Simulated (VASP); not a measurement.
BaHg, 2 atoms in the cell. The structure is cubic, space group Pm-3m (No. 221). The conventional cell has a = 4.179 Å, b = 4.179 Å, c = 4.179 Å, α = 90.00°, β = 90.00°, γ = 90.00°. Ba (site symmetry m-3m) has 8 Hg at 3.62 Å as nearest neighbours. Hg (site symmetry m-3m) is surrounded by 8 Ba at 3.62 Å. The cell comes from a database or a generator and needn't be the stable form of this composition.

| Quantity | Value |
| --- | --- |
| Program | VASP 6.6.1 |
| Task | single point |
| Functional | PBE |
| Potentials or basis | VASP PAW PBE potentials, release 64 (Ba_sv, Hg) |
| Cutoff | 520 eV |
| k mesh | 10 × 10 × 10 |
| Occupations | gaussian, width 0.1 eV |
| Spin | no spin polarisation |
| Dipole correction | no |
| Further INCAR settings | ALGO = Fast; EDIFF = 1e-06; NBANDS = 18 |

Potentials or basis: VASP PAW PBE potentials, release 64 (Ba_sv, Hg).

Command:

```console
$ cat potpaw_PBE.64/Ba_sv/POTCAR potpaw_PBE.64/Hg/POTCAR > POTCAR
$ mpirun -np 1 vasp_std > vasp.out
```

Hardware: 1 thread of AMD EPYC 9R45 96-Core Processor (Zen 5) (shared host).

Q: Estimate the wall time of this run.

A: Run time: 31 s on 1 thread of AMD EPYC 9R45 96-Core Processor (Zen 5), with other jobs on the host, peak memory 0.2 GiB. Counts: scf iterations 13, k points 56.
